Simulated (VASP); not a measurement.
# Band-edge properties of CaC2, part 2 of 11

Wanted: where the band edges of CaC2 lie, how heavy the carriers are and how strain moves the gap. The start is a computed cell from the Materials Project.

VASP 6.6.1, plane waves and PAW; the level of theory is named at each step.

So far: The starting structure; Relaxation of the atoms.

### Step 3. Bands on a dense mesh

Level of this step: PBEsol; plane waves and PAW (Ca_sv, C) (VASP).

A dense even mesh and a path are solved together, since either alone can miss a band edge.

File INCAR:

```
SYSTEM = CaC2
PREC = Accurate
ENCUT = 520
EDIFF = 1E-06
NELM = 100
ISMEAR = 0
SIGMA = 0.02
LREAL = .FALSE.
ALGO = Normal
GGA = PS
NBANDS = 22
LORBIT = 11
LWAVE = .FALSE.
LCHARG = .FALSE.
KPAR = 4
ISIF = 2
```

File POSCAR:

```
CaC2
1.0
   -1.9342990000      1.9342990000      3.2021110000
    1.9342990000     -1.9342990000      3.2021110000
    1.9342990000      1.9342990000     -3.2021110000
Ca C
1 2
Direct
    0.0000000000      0.0000000000      0.0000000000
    0.5986632771      0.5986632771      0.0000000000
    0.4013367229      0.4013367229      0.0000000000
```

File KPOINTS:

```
Automatic mesh
0
Gamma
14 14 14
0 0 0
```

File KPOINTS_OPT:

```
Line mode
24
Line-mode
Reciprocal
  0.00000000   0.00000000   0.00000000 GAMMA
  0.00000000   0.00000000   0.50000000 X

  0.00000000   0.00000000   0.50000000 X
 -0.18245025   0.18245025   0.50000000 Y

 -0.18245025   0.18245025   0.50000000 Y
 -0.34122512   0.34122512   0.34122512 S

 -0.34122512   0.34122512   0.34122512 S
  0.00000000   0.00000000   0.00000000 GAMMA

  0.00000000   0.00000000   0.00000000 GAMMA
  0.50000000   0.50000000  -0.50000000 Z

  0.50000000   0.50000000  -0.50000000 Z
  0.34122512   0.65877488  -0.34122512 S1

  0.34122512   0.65877488  -0.34122512 S1
  0.00000000   0.50000000   0.00000000 N

  0.00000000   0.50000000   0.00000000 N
  0.25000000   0.25000000   0.25000000 P

  0.25000000   0.25000000   0.25000000 P
  0.50000000   0.50000000  -0.18245025 Y1

  0.50000000   0.50000000  -0.18245025 Y1
  0.50000000   0.50000000  -0.50000000 Z

  0.00000000   0.00000000   0.50000000 X
  0.25000000   0.25000000   0.25000000 P
```

Potentials, in the order of the species: Ca_sv and C (PBE family, release 64).

Command:

```console
> mpirun -np 4 vasp_std
```

The program printed:

```text
[banner, memory and clock lines left out]
running    4 mpi-ranks, on    1 nodes
 distrk:  each k-point on    1 cores,    4 groups
 distr:  one band on    1 cores,    1 groups

 POSCAR found type information on POSCAR CaC
 POSCAR found :  2 types and       3 ions
 [... a notice as in an earlier step ...]

 LDA part: xc-table for (Slater+PW92), standard interpolation
 POSCAR, INCAR and KPOINTS ok, starting setup
 FFT: planning ... GRIDC
 FFT: planning ... GRID_SOFT
 FFT: planning ... GRID
 WAVECAR not read
 entering main loop
       N       E                     dE             d eps       ncg     rms          rms(c)
DAV:   1     0.117240494013E+03    0.11724E+03   -0.83820E+03 10736   0.774E+02
DAV:   2    -0.176428042480E+02   -0.13488E+03   -0.12744E+03 12508   0.218E+02
DAV:   3    -0.233634471643E+02   -0.57206E+01   -0.56624E+01 13226   0.431E+01
DAV:   4    -0.235704425159E+02   -0.20700E+00   -0.20678E+00 15352   0.698E+00
DAV:   5    -0.235713545817E+02   -0.91207E-03   -0.91206E-03 13356   0.504E-01    0.873E+00
DAV:   6    -0.213531338057E+02    0.22182E+01   -0.21125E+00 11896   0.815E+00    0.414E+00
DAV:   7    -0.211664685046E+02    0.18667E+00   -0.87783E-01 12780   0.458E+00    0.171E+00
DAV:   8    -0.211645428681E+02    0.19256E-02   -0.93572E-02 12594   0.176E+00    0.370E-01
DAV:   9    -0.211599749651E+02    0.45679E-02   -0.16554E-02 13420   0.864E-01    0.166E-01
DAV:  10    -0.211595619080E+02    0.41306E-03   -0.16603E-03 12756   0.255E-01    0.626E-02
DAV:  11    -0.211596771728E+02   -0.11526E-03   -0.32852E-04 12024   0.982E-02    0.363E-02
DAV:  12    -0.211596449897E+02    0.32183E-04   -0.62185E-05 12110   0.419E-02    0.747E-03
DAV:  13    -0.211596455115E+02   -0.52179E-06   -0.45809E-06 12230   0.118E-02
   1 F= -.21159646E+02 E0= -.21159646E+02  d E =-.602071E-54
 Start KPOINTS_OPT (optional k-point list driver)
k-point batch [1-244\264]
       N       E                     dE             ncg
DAV:   1    -0.190986851217E+05   -0.14991E+06    10736
DAV:   2    -0.507951990695E+05   -0.31697E+05    12550
DAV:   3    -0.520715869463E+05   -0.12764E+04    13320
DAV:   4    -0.521163261414E+05   -0.44739E+02    15204
DAV:   5    -0.521165171346E+05   -0.19099E+00    13294
DAV:   6    -0.521165203967E+05   -0.32622E-02    14608
DAV:   7    -0.521165204682E+05   -0.71469E-04    11748
DAV:   8    -0.521165204708E+05   -0.25862E-05     8280
DAV:   9    -0.521165204710E+05   -0.22605E-06     7824
k-point batch [245-264\264]
       N       E                     dE             ncg
DAV:   1     0.121517385727E+06   -0.15561E+05      880
DAV:   2     0.119059319201E+06   -0.24581E+04     1026
DAV:   3     0.118959058539E+06   -0.10026E+03     1118
DAV:   4     0.118955413656E+06   -0.36449E+01     1194
DAV:   5     0.118955399852E+06   -0.13804E-01     1060
DAV:   6     0.118955399575E+06   -0.27734E-03     1142
DAV:   7     0.118955399568E+06   -0.63668E-05      894
DAV:   8     0.118955399568E+06   -0.21225E-06      628
```

It took 86 s on 4 MPI ranks of AMD EPYC 7R43, shared host; peak memory 1.7 GiB.

OUTCAR, selected parts (step 3):

```text
The static configuration has the point symmetry D_4h.

 Found    244 irreducible k-points:

   k-points           NKPTS =    244   k-points in BZ     NKDIM =    244   number of bands    NBANDS=     22

   NELECT =      18.0000    total number of electrons

 E-fermi :   1.6302

 k-point     1 :       0.0000    0.0000    0.0000
  band No.  band energies     occupation
    ...
      5     -11.4273      2.00000
      6      -1.3017      2.00000
      7      -0.8482      2.00000
      8       0.4429      2.00000
      9       0.4429      2.00000
     10       4.5207      0.00000
     11       4.5207      0.00000
     12       5.7140      0.00000
     13       6.5477      0.00000
     14       7.2874      0.00000
    ...

 k-point     2 :       0.0714    0.0000    0.0000
  band No.  band energies     occupation
    ...
      5     -11.4048      2.00000
      6      -1.4931      2.00000
      7      -0.6940      2.00000
      8       0.3870      2.00000
      9       0.3905      2.00000
     10       4.5574      0.00000
     11       4.5976      0.00000
     12       5.7820      0.00000
     13       6.6649      0.00000
     14       7.3824      0.00000
    ...

  Total       -0.4677142     -0.4677142     -0.7307813      0.0000000      0.0000000      0.0000000
  in kB      -15.6367884    -15.6367884    -24.4317398      0.0000000      0.0000000      0.0000000
  external PRESSURE =     -18.5684389 kB  Pullay stress =       0.0000000 kB

 POSITION                                       TOTAL-FORCE (eV/Angst)
 -----------------------------------------------------------------------------------
      0.00000      0.00000      0.00000         0.000000      0.000000     -0.000000
      0.00000      0.00000      3.83397        -0.000000     -0.000000     -0.007942
      0.00000      0.00000      2.57025        -0.000000     -0.000000      0.007942
 -----------------------------------------------------------------------------------
    total drift:                                0.000000      0.000000     -0.000000

  FREE ENERGIE OF THE ION-ELECTRON SYSTEM (eV)
  ---------------------------------------------------
  free  energy   TOTEN  =       -21.1596455115 eV

  energy  without entropy=      -21.1596455115  energy(sigma->0) =      -21.15964551

 total charge
# of ion       s       p       d       tot
------------------------------------------
    1        2.028   5.861   0.211   8.101
    2        0.929   1.575   0.000   2.505
    3        0.929   1.575   0.000   2.505
--------------------------------------------------
tot          3.887   9.012   0.211  13.110

[... 5 parts as in an earlier step ...]

[... 7 further parts left out ...]
```

Numbers from this step:

```
SCF cycles                        : 13
bands                             : 22
irreducible k-points              : 244
Fermi energy                      : 1.630 eV
pressure                          : -1.857 GPa
least gap on mesh and path        : 1.144 eV
least direct gap on mesh and path : 2.216 eV
valence top at k                  : 0.4130, 0.4130, -0.4130
least direct gap at k             : 0, 0, 0.5
```

Electronic bands along the path, in eV, zero at the valence-band top; v1 is the highest filled band, c1 the lowest empty one:

```tsv
point	v4	v3	v2	v1	c1	c2	c3	c4
Γ	-2.72	-2.27	-0.97	-0.97	3.10	3.10	4.30	5.13
0.52 of the way	-3.03	-2.81	-1.39	-1.27	1.89	5.41	5.99	6.03
X	-3.08	-2.75	-1.59	-1.07	1.14	5.74	6.47	7.23
0.52 of the way	-3.31	-2.69	-1.86	-0.89	1.64	5.81	6.66	6.91
Y	-3.73	-2.53	-2.16	-0.64	2.76	5.98	6.10	6.68
0.52 of the way	-4.05	-2.65	-1.98	-0.46	4.20	5.22	6.35	6.81
S	-4.15	-2.76	-1.82	-0.41	4.88	5.37	6.08	6.82
0.52 of the way	-3.06	-2.93	-1.54	-1.19	3.36	3.88	5.68	6.65
Γ	-2.72	-2.27	-0.97	-0.97	3.10	3.10	4.30	5.13
0.48 of the way	-4.23	-1.35	-1.35	-0.41	3.69	4.58	4.58	5.68
Z	-4.57	-1.61	-1.61	-0.01	3.15	5.82	6.29	6.66
0.52 of the way	-4.45	-2.07	-1.70	-0.12	3.71	6.44	6.53	6.63
S1	-4.15	-2.76	-1.82	-0.41	4.88	5.37	6.08	6.82
0.48 of the way	-4.16	-2.71	-1.84	-0.64	4.85	5.72	5.73	6.48
N	-4.32	-2.38	-1.83	-0.84	4.75	5.79	6.07	6.29
0.48 of the way	-4.01	-2.31	-2.11	-0.61	3.84	4.02	6.65	7.15
P	-3.53	-2.34	-2.34	-0.40	3.20	3.20	6.73	7.22
0.52 of the way	-3.53	-2.60	-1.93	-0.71	2.16	4.98	6.71	6.94
Y1	-3.73	-2.53	-2.16	-0.64	2.76	5.98	6.10	6.68
0.52 of the way	-4.37	-2.03	-1.97	-0.19	4.08	5.63	6.26	6.44
Z	-4.57	-1.61	-1.61	-0.01	3.15	5.82	6.29	6.66
jump to X	-3.08	-2.75	-1.59	-1.07	1.14	5.74	6.47	7.23
0.52 of the way	-3.35	-2.64	-1.90	-0.69	1.83	4.77	6.57	7.23
P	-3.53	-2.34	-2.34	-0.40	3.20	3.20	6.73	7.22
```

Of the projections kept (Ca, C), the largest for each band there; the rest of the weight can lie on other orbitals:

```tsv
point	v4	v3	v2	v1	c1	c2	c3	c4
Γ	C 0.88	C 0.99	C 0.98	C 0.98	Ca 0.56	Ca 0.56	Ca 1.00	Ca 0.86
X	C 0.96	C 0.89	C 0.94	C 0.88	Ca 0.56	Ca 0.66	Ca 0.95	Ca 1.00
Y	C 0.92	C 0.89	C 0.89	C 0.87	C 0.56	Ca 0.67	Ca 0.90	Ca 0.95
S	C 0.90	C 0.88	C 0.89	C 0.87	Ca 0.90	C 0.79	Ca 0.59	Ca 0.87
Γ	C 0.88	C 0.99	C 0.98	C 0.98	Ca 0.56	Ca 0.56	Ca 1.00	Ca 0.86
Z	C 0.89	C 0.95	C 0.95	C 0.88	Ca 1.00	Ca 0.74	Ca 1.00	Ca 0.73
```

At this level the gap is 1.14 eV. At -1.9 GPa the cell is away from the equilibrium volume of this level: left free, it would shrink.

### Step 4. Effective masses

Masses follow from the curvature at each edge; two step lengths test the parabola and the numerical noise.

File INCAR:

```
SYSTEM = CaC2
PREC = Accurate
ENCUT = 520
EDIFF = 1E-08
NELM = 100
ISMEAR = 0
SIGMA = 0.02
LREAL = .FALSE.
ALGO = Normal
GGA = PS
NBANDS = 15
LORBIT = 11
LWAVE = .FALSE.
LCHARG = .FALSE.
KPAR = 4
```

POSCAR is that of step 3.

File KPOINTS:

```
Automatic mesh
0
Gamma
10 10 10
0 0 0
```

File KPOINTS_OPT:

```
points round the band edges
26
Reciprocal
  0.4130434800   0.4130434800  -0.4130434800 1
  0.5000000000   0.5000000000  -0.0000000000 1
  0.4155063060   0.4105806540  -0.4155063060 1
  0.4105806540   0.4155063060  -0.4105806540 1
  0.4105806540   0.4155063060  -0.4155063060 1
  0.4155063060   0.4105806540  -0.4105806540 1
  0.4089664256   0.4089664256  -0.4089664256 1
  0.4171205344   0.4171205344  -0.4171205344 1
  0.4222790774   0.4038078826  -0.4222790774 1
  0.4038078826   0.4222790774  -0.4038078826 1
  0.4038078826   0.4222790774  -0.4222790774 1
  0.4222790774   0.4038078826  -0.4038078826 1
  0.3977545262   0.3977545262  -0.3977545262 1
  0.4283324338   0.4283324338  -0.4283324338 1
  0.5024628260   0.4975371740  -0.0024628260 1
  0.4975371740   0.5024628260   0.0024628260 1
  0.4975371740   0.5024628260  -0.0024628260 1
  0.5024628260   0.4975371740   0.0024628260 1
  0.4959229456   0.4959229456   0.0040770544 1
  0.5040770544   0.5040770544  -0.0040770544 1
  0.5092355974   0.4907644026  -0.0092355974 1
  0.4907644026   0.5092355974   0.0092355974 1
  0.4907644026   0.5092355974  -0.0092355974 1
  0.5092355974   0.4907644026   0.0092355974 1
  0.4847110462   0.4847110462   0.0152889538 1
  0.5152889538   0.5152889538  -0.0152889538 1
```

Command:

```console
> mpirun -np 4 vasp_std
```

The program printed:

```text
[... set-up lines as in an earlier step ...]
 entering main loop
       N       E                     dE             d eps       ncg     rms          rms(c)
DAV:   1     0.113832527915E+03    0.11383E+03   -0.89858E+03  3060   0.114E+03
DAV:   2    -0.175415982416E+02   -0.13137E+03   -0.12609E+03  3788   0.277E+02
DAV:   3    -0.233097097141E+02   -0.57681E+01   -0.57425E+01  4166   0.578E+01
DAV:   4    -0.235697860145E+02   -0.26008E+00   -0.25999E+00  4972   0.104E+01
DAV:   5    -0.235713252712E+02   -0.15393E-02   -0.15391E-02  4171   0.857E-01    0.873E+00
DAV:   6    -0.213510663370E+02    0.22203E+01   -0.48347E+00  3690   0.120E+01    0.424E+00
DAV:   7    -0.211654078672E+02    0.18566E+00   -0.13718E+00  4533   0.621E+00    0.169E+00
DAV:   8    -0.211665130549E+02   -0.11052E-02   -0.21720E-01  3760   0.298E+00    0.452E-01
DAV:   9    -0.211591112876E+02    0.74018E-02   -0.34840E-02  3882   0.114E+00    0.127E-01
DAV:  10    -0.211596098342E+02   -0.49855E-03   -0.35735E-03  4731   0.375E-01    0.684E-02
DAV:  11    -0.211596992989E+02   -0.89465E-04   -0.13810E-04  4348   0.823E-02    0.505E-02
DAV:  12    -0.211596391405E+02    0.60158E-04   -0.25441E-04  3809   0.110E-01    0.751E-03
DAV:  13    -0.211596412012E+02   -0.20607E-05   -0.19355E-05  4400   0.312E-02    0.479E-03
DAV:  14    -0.211596409732E+02    0.22801E-06   -0.62467E-07  4078   0.649E-03    0.291E-03
DAV:  15    -0.211596406168E+02    0.35643E-06   -0.27233E-07  3802   0.385E-03    0.538E-04
DAV:  16    -0.211596405880E+02    0.28786E-07   -0.43806E-08  3882   0.122E-03    0.211E-04
DAV:  17    -0.211596405807E+02    0.72323E-08   -0.15433E-09  2076   0.301E-04
   1 F= -.21159641E+02 E0= -.21159641E+02  d E =-.342489E-47
 Start KPOINTS_OPT (optional k-point list driver)
k-point batch [1-26\26]
       N       E                     dE             ncg
DAV:   1     0.100724472922E+04   -0.17675E+05      780
DAV:   2    -0.221185717315E+04   -0.32191E+04      962
DAV:   3    -0.234536205254E+04   -0.13350E+03     1109
DAV:   4    -0.235061207497E+04   -0.52500E+01     1161
DAV:   5    -0.235065578811E+04   -0.43713E-01     1081
DAV:   6    -0.235065689909E+04   -0.11110E-02     1098
DAV:   7    -0.235065690498E+04   -0.58955E-05     1076
DAV:   8    -0.235065690510E+04   -0.12160E-06     1061
DAV:   9    -0.235065690511E+04   -0.30250E-08      838
```

Wall time 26 s (4 MPI ranks); peak memory 0.92 GiB; 1.7 min of CPU time.

From OUTCAR (step 4):

```text
The static configuration has the point symmetry D_4h.

 Found    102 irreducible k-points:

   NELECT =      18.0000    total number of electrons

 E-fermi :   1.6143

 k-point     1 :       0.0000    0.0000    0.0000
  band No.  band energies     occupation
    ...
      5     -11.4266      2.00000
      6      -1.3012      2.00000
      7      -0.8480      2.00000
      8       0.4432      2.00000
      9       0.4432      2.00000
     10       4.5208      0.00000
     11       4.5208      0.00000
     12       5.7140      0.00000
     13       6.5478      0.00000
     14       7.2875      0.00000
    ...

 k-point     2 :       0.1000    0.0000    0.0000
  band No.  band energies     occupation
    ...
      5     -11.3831      2.00000
      6      -1.6184      2.00000
      7      -0.6075      2.00000
      8       0.3424      2.00000
      9       0.3436      2.00000
     10       4.5939      0.00000
     11       4.6701      0.00000
     12       5.8459      0.00000
     13       6.7741      0.00000
     14       7.4711      0.00000
    ...

  Total       -0.4771930     -0.4771930     -0.7317550      0.0000000      0.0000000      0.0000000
  in kB      -15.9536876    -15.9536876    -24.4642959      0.0000000      0.0000000      0.0000000
  external PRESSURE =     -18.7905571 kB  Pullay stress =       0.0000000 kB

 POSITION                                       TOTAL-FORCE (eV/Angst)
 -----------------------------------------------------------------------------------
      0.00000      0.00000      0.00000         0.000000      0.000000     -0.000000
      0.00000      0.00000      3.83397        -0.000000     -0.000000     -0.005241
      0.00000      0.00000      2.57025        -0.000000     -0.000000      0.005241
 -----------------------------------------------------------------------------------
    total drift:                                0.000000      0.000000     -0.000000

  FREE ENERGIE OF THE ION-ELECTRON SYSTEM (eV)
  ---------------------------------------------------
  free  energy   TOTEN  =       -21.1596405807 eV

  energy  without entropy=      -21.1596405807  energy(sigma->0) =      -21.15964058

[... 9 parts as in an earlier step ...]

[... 5 further parts left out ...]
```

This step gave:

- SCF cycles: 17
- bands: 15
- irreducible k-points: 102
- Fermi energy: 1.614 eV
- pressure: -1.879 GPa
- least direct gap at k: 0.5, 0.5, 0

Central differences; holes have negative curvature. Effective masses along the Cartesian axes:

```tsv
edge	band from the gap	direction	step (Å⁻¹)	mass (electron masses)
VBM	-1	x	0.008	-2.256
VBM	-1	y	0.008	-2.256
VBM	-1	z	0.008	-2.9
VBM	-1	x	0.03	-2.256
VBM	-1	y	0.03	-2.256
VBM	-1	z	0.03	-2.895
CBM	1	x	0.008	0.5529
CBM	1	y	0.008	0.5529
CBM	1	z	0.008	0.3191
CBM	1	x	0.03	0.5521
CBM	1	y	0.03	0.5521
CBM	1	z	0.03	0.3198
```

The run ends at a pressure of -1.88 GPa, with forces up to 0.0052 eV/Å.

(Continued in part 3 of 11.)

[Lines on the potential files, build, host, timing and source positions are cut from VASP's logs without a mark.]

[Logs are printed without paths, hosts, clocks, repeated set-up lines and the standing remarks that a program may print on its own settings, such as how far it seeks lower states.]

[Hosts, paths, dates, database ids (printed as entryN), source tags and the programs' standing remarks are cut or masked in the printed files.]

[In band tables of VASP the shares of atoms and orbitals are scaled to a sum of 1 inside the atoms' spheres.]
